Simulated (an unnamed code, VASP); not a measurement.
# BN: VASP beside the unnamed code, part 2 of 3

Wanted: the spread between two codes on one cell, functional and k mesh. The cell is taken from a series of runs on this material, whose earlier steps may have relaxed, scaled, displaced or heated it; both programs get it as it stands.

VASP 6.6.1 and the unnamed code.

So far: Starting point; VASP: zone-centre phonons, LDA.

### Step 2. VASP: zone-centre phonons, LDA (continued)

Level of this step: LDA; plane waves and PAW (B, N) (VASP).

OUTCAR, selected parts (step 2):

```text
ion  position               nearest neighbor table
   1  0.333  0.667  0.250-   4 1.44   4 1.44   4 1.44
   2  0.667  0.333  0.750-   3 1.44   3 1.44   3 1.44
   3  0.333  0.667  0.750-   2 1.44   2 1.44   2 1.44
   4  0.667  0.333  0.250-   1 1.44   1 1.44   1 1.44

  LATTYP: Found a hexagonal cell.
 ALAT       =     2.4883378727
 C/A-ratio  =     2.6090617494

 Subroutine GETGRP returns: Found 24 space group operations
 (whereof 12 operations were pure point group operations)

The static configuration has the point symmetry D_3d.
 The point group associated with its full space group is D_6h.

 Found     57 irreducible k-points:

   k-points           NKPTS =     57   k-points in BZ     NKDIM =     57   number of bands    NBANDS=     14

   dimension x,y,z NGX =    20 NGY =   20 NGZ =   54
   dimension x,y,z NGXF=    40 NGYF=   40 NGZF=  108

   ENCUT  =  600.0 eV  44.10 Ry    6.64 a.u.   4.97  4.97 12.97*2*pi/ulx,y,z

   NELECT =      16.0000    total number of electrons

 k-points in reciprocal lattice and weights: Automatic mesh
   0.00000000  0.00000000  0.00000000       0.002
   0.08333333  0.00000000  0.00000000       0.010
   0.16666667  0.00000000  0.00000000       0.010
   0.25000000  0.00000000  0.00000000       0.010
   0.33333333  0.00000000  0.00000000       0.010
   0.41666667  0.00000000  0.00000000       0.010
   0.50000000  0.00000000  0.00000000       0.005
   0.08333333  0.08333333  0.00000000       0.010
   0.16666667  0.08333333  0.00000000       0.021
[...]
0.33333333  0.25000000  0.50000000       0.021
   0.33333333  0.33333333  0.50000000       0.003

 average (electrostatic) potential at core
       1 -33.8696       2 -33.8696       3 -64.4648       4 -64.4648

 POSITION                                       TOTAL-FORCE (eV/Angst)
 -----------------------------------------------------------------------------------
      0.00000      1.43664      1.62306         0.000000     -0.000000      0.000000
      1.24417      0.71832      4.86917        -0.000000      0.000000     -0.000000
      0.00000      1.43664      4.86917         0.000000     -0.000000      0.000000
      1.24417      0.71832      1.62306        -0.000000      0.000000      0.000000
 -----------------------------------------------------------------------------------
    total drift:                               -0.000000     -0.000000      0.000000

 MACROSCOPIC STATIC DIELECTRIC TENSOR (including local field effects in DFT)
 ------------------------------------------------------
           4.899028     0.000000     0.000000
           0.000000     4.899028     0.000000
           0.000000     0.000000     2.855595
 ------------------------------------------------------

 PIEZOELECTRIC TENSOR (including local field effects)  for field in x, y, z        (C/m^2)
          XX          YY          ZZ          XY          YZ          ZX
  --------------------------------------------------------------------------------
  x     0.00000     0.00000     0.00000     0.00000     0.00000     0.00000
  y     0.00000     0.00000     0.00000     0.00000     0.00000     0.00000
  z     0.00000     0.00000     0.00000     0.00000     0.00000     0.00000

 BORN EFFECTIVE CHARGES (including local field effects) (in |e|, cummulative output)
 ---------------------------------------------------------------------------------
 ion    1
    1     2.70428     0.00000     0.00000
    2     0.00000     2.70428     0.00000
    3     0.00000    -0.00000     0.80836
 ion    2
    1     2.70428     0.00000     0.00000
    2     0.00000     2.70428     0.00000
    3    -0.00000    -0.00000     0.80836
 ion    3
    1    -2.70428    -0.00000     0.00000
    2    -0.00000    -2.70428     0.00000
    3     0.00000    -0.00000    -0.80836
 ion    4
    1    -2.70428    -0.00000     0.00000
    2    -0.00000    -2.70428     0.00000
    3     0.00000    -0.00000    -0.80836

 Eigenvectors and eigenvalues of the dynamical matrix
 ----------------------------------------------------

   1 f  =   41.479866 THz   260.625684 2PiTHz 1383.619395 cm-1   171.546864 meV
             X         Y         Z           dx          dy          dz
      0.000000  1.436643  1.623057    -0.496936   -0.186752    0.000000
      1.244169  0.718321  4.869170     0.496936    0.186752    0.000000
      0.000000  1.436643  4.869170    -0.437239   -0.164318    0.000000
      1.244169  0.718321  1.623057     0.437239    0.164318   -0.000000

   2 f  =   41.479866 THz   260.625684 2PiTHz 1383.619395 cm-1   171.546864 meV
             X         Y         Z           dx          dy          dz
      0.000000  1.436643  1.623057     0.186752   -0.496936    0.000000
      1.244169  0.718321  4.869170    -0.186752    0.496936   -0.000000
      0.000000  1.436643  4.869170     0.164318   -0.437239    0.000000
      1.244169  0.718321  1.623057    -0.164318    0.437239   -0.000000

   3 f  =   41.477159 THz   260.608676 2PiTHz 1383.529102 cm-1   171.535669 meV
             X         Y         Z           dx          dy          dz
      0.000000  1.436643  1.623057     0.497195    0.186849   -0.000000
      1.244169  0.718321  4.869170     0.497195    0.186849   -0.000000
      0.000000  1.436643  4.869170    -0.436945   -0.164206   -0.000000
      1.244169  0.718321  1.623057    -0.436945   -0.164206   -0.000000

   4 f  =   41.477159 THz   260.608676 2PiTHz 1383.529102 cm-1   171.535669 meV
             X         Y         Z           dx          dy          dz
      0.000000  1.436643  1.623057     0.186849   -0.497195    0.000000
      1.244169  0.718321  4.869170     0.186849   -0.497195   -0.000000
      0.000000  1.436643  4.869170    -0.164206    0.436945    0.000000
      1.244169  0.718321  1.623057    -0.164206    0.436945    0.000000

   5 f  =   24.345921 THz   152.969932 2PiTHz  812.092507 cm-1   100.686593 meV
             X         Y         Z           dx          dy          dz
      0.000000  1.436643  1.623057    -0.000000    0.000000    0.529200
      1.244169  0.718321  4.869170     0.000000   -0.000000   -0.529200
      0.000000  1.436643  4.869170     0.000000   -0.000000    0.468986
      1.244169  0.718321  1.623057    -0.000000    0.000000   -0.468986

   6 f  =   22.560008 THz   141.748712 2PiTHz  752.520870 cm-1    93.300655 meV
             X         Y         Z           dx          dy          dz
      0.000000  1.436643  1.623057    -0.000000    0.000000   -0.531150
      1.244169  0.718321  4.869170     0.000000   -0.000000   -0.531150
      0.000000  1.436643  4.869170     0.000000   -0.000000    0.466775
      1.244169  0.718321  1.623057    -0.000000    0.000000    0.466775

   7 f  =    3.314282 THz    20.824249 2PiTHz  110.552552 cm-1    13.706763 meV
             X         Y         Z           dx          dy          dz
      0.000000  1.436643  1.623057     0.000000    0.000000   -0.468986
      1.244169  0.718321  4.869170    -0.000000   -0.000000    0.468986
      0.000000  1.436643  4.869170    -0.000000   -0.000000    0.529200
      1.244169  0.718321  1.623057     0.000000    0.000000   -0.529200

   8 f  =    1.460191 THz     9.174648 2PiTHz   48.706713 cm-1     6.038860 meV
             X         Y         Z           dx          dy          dz
      0.000000  1.436643  1.623057     0.437302    0.164150    0.000000
      1.244169  0.718321  4.869170    -0.437302   -0.164150    0.000000
      0.000000  1.436643  4.869170    -0.497007   -0.186562    0.000000
      1.244169  0.718321  1.623057     0.497007    0.186562    0.000000

   9 f  =    1.460191 THz     9.174648 2PiTHz   48.706713 cm-1     6.038860 meV
             X         Y         Z           dx          dy          dz
      0.000000  1.436643  1.623057    -0.164150    0.437302    0.000000
      1.244169  0.718321  4.869170     0.164150   -0.437302    0.000000
      0.000000  1.436643  4.869170     0.186562   -0.497007    0.000000
      1.244169  0.718321  1.623057    -0.186562    0.497007    0.000000

  10 f/i=    0.000953 THz     0.005990 2PiTHz    0.031801 cm-1     0.003943 meV
             X         Y         Z           dx          dy          dz
      0.000000  1.436643  1.623057     0.000000    0.000000    0.466775
      1.244169  0.718321  4.869170     0.000000    0.000000    0.466775
      0.000000  1.436643  4.869170     0.000000    0.000000    0.531150
      1.244169  0.718321  1.623057     0.000000    0.000000    0.531150

  11 f/i=    0.002171 THz     0.013639 2PiTHz    0.072408 cm-1     0.008977 meV
             X         Y         Z           dx          dy          dz
      0.000000  1.436643  1.623057     0.390528   -0.255680   -0.000000
      1.244169  0.718321  4.869170     0.390528   -0.255680   -0.000000
      0.000000  1.436643  4.869170     0.444378   -0.290936   -0.000000
      1.244169  0.718321  1.623057     0.444378   -0.290936   -0.000000

  12 f/i=    0.002171 THz     0.013639 2PiTHz    0.072408 cm-1     0.008977 meV
             X         Y         Z           dx          dy          dz
      0.000000  1.436643  1.623057    -0.255680   -0.390528    0.000000
      1.244169  0.718321  4.869170    -0.255680   -0.390528    0.000000
      0.000000  1.436643  4.869170    -0.290936   -0.444378    0.000000
      1.244169  0.718321  1.623057    -0.290936   -0.444378    0.000000

 MACROSCOPIC STATIC DIELECTRIC TENSOR IONIC CONTRIBUTION
 ------------------------------------------------------
           1.770395     0.000000    -0.000000
           0.000000     1.770395     0.000000
          -0.000000     0.000000     0.534704
 ------------------------------------------------------

 ELASTIC MODULI CONTR FROM IONIC RELAXATION (kBar)
 Direction    XX          YY          ZZ          XY          YZ          ZX
 --------------------------------------------------------------------------------
 XX        -466.0747    466.0747      0.0000     -0.0000     -0.0000      0.0000
 YY         466.0747   -466.0747     -0.0000     -0.0000      0.0000      0.0000
 ZZ           0.0000     -0.0000     -0.0000     -0.0000     -0.0000      0.0000
 XY          -0.0000     -0.0000     -0.0000   -466.0747      0.0000      0.0000
 YZ          -0.0000      0.0000     -0.0000      0.0000     -0.0000      0.0000
 ZX           0.0000      0.0000      0.0000      0.0000      0.0000      0.0000
 --------------------------------------------------------------------------------

 PIEZOELECTRIC TENSOR IONIC CONTR  for field in x, y, z        (C/m^2)
          XX          YY          ZZ          XY          YZ          ZX
  --------------------------------------------------------------------------------
  x     0.00000    -0.00000    -0.00000     0.00000    -0.00000     0.00000
  y     0.00000    -0.00000    -0.00000    -0.00000     0.00000     0.00000
  z    -0.00000     0.00000     0.00000     0.00000     0.00000     0.00000
```

(Part 2 of 3 ends here.)

[Lines on the potential files, build, host, timing and source positions are cut from VASP's logs without a mark.]

[Logs are printed without paths, hosts, clocks, repeated set-up lines and the standing remarks that a program may print on its own settings, such as how far it seeks lower states.]

[Hosts, paths, dates, database ids (printed as entryN), source tags and the programs' standing remarks are cut or masked in the printed files.]

[VASP runs that did not converge can be left out without a line of their own.]
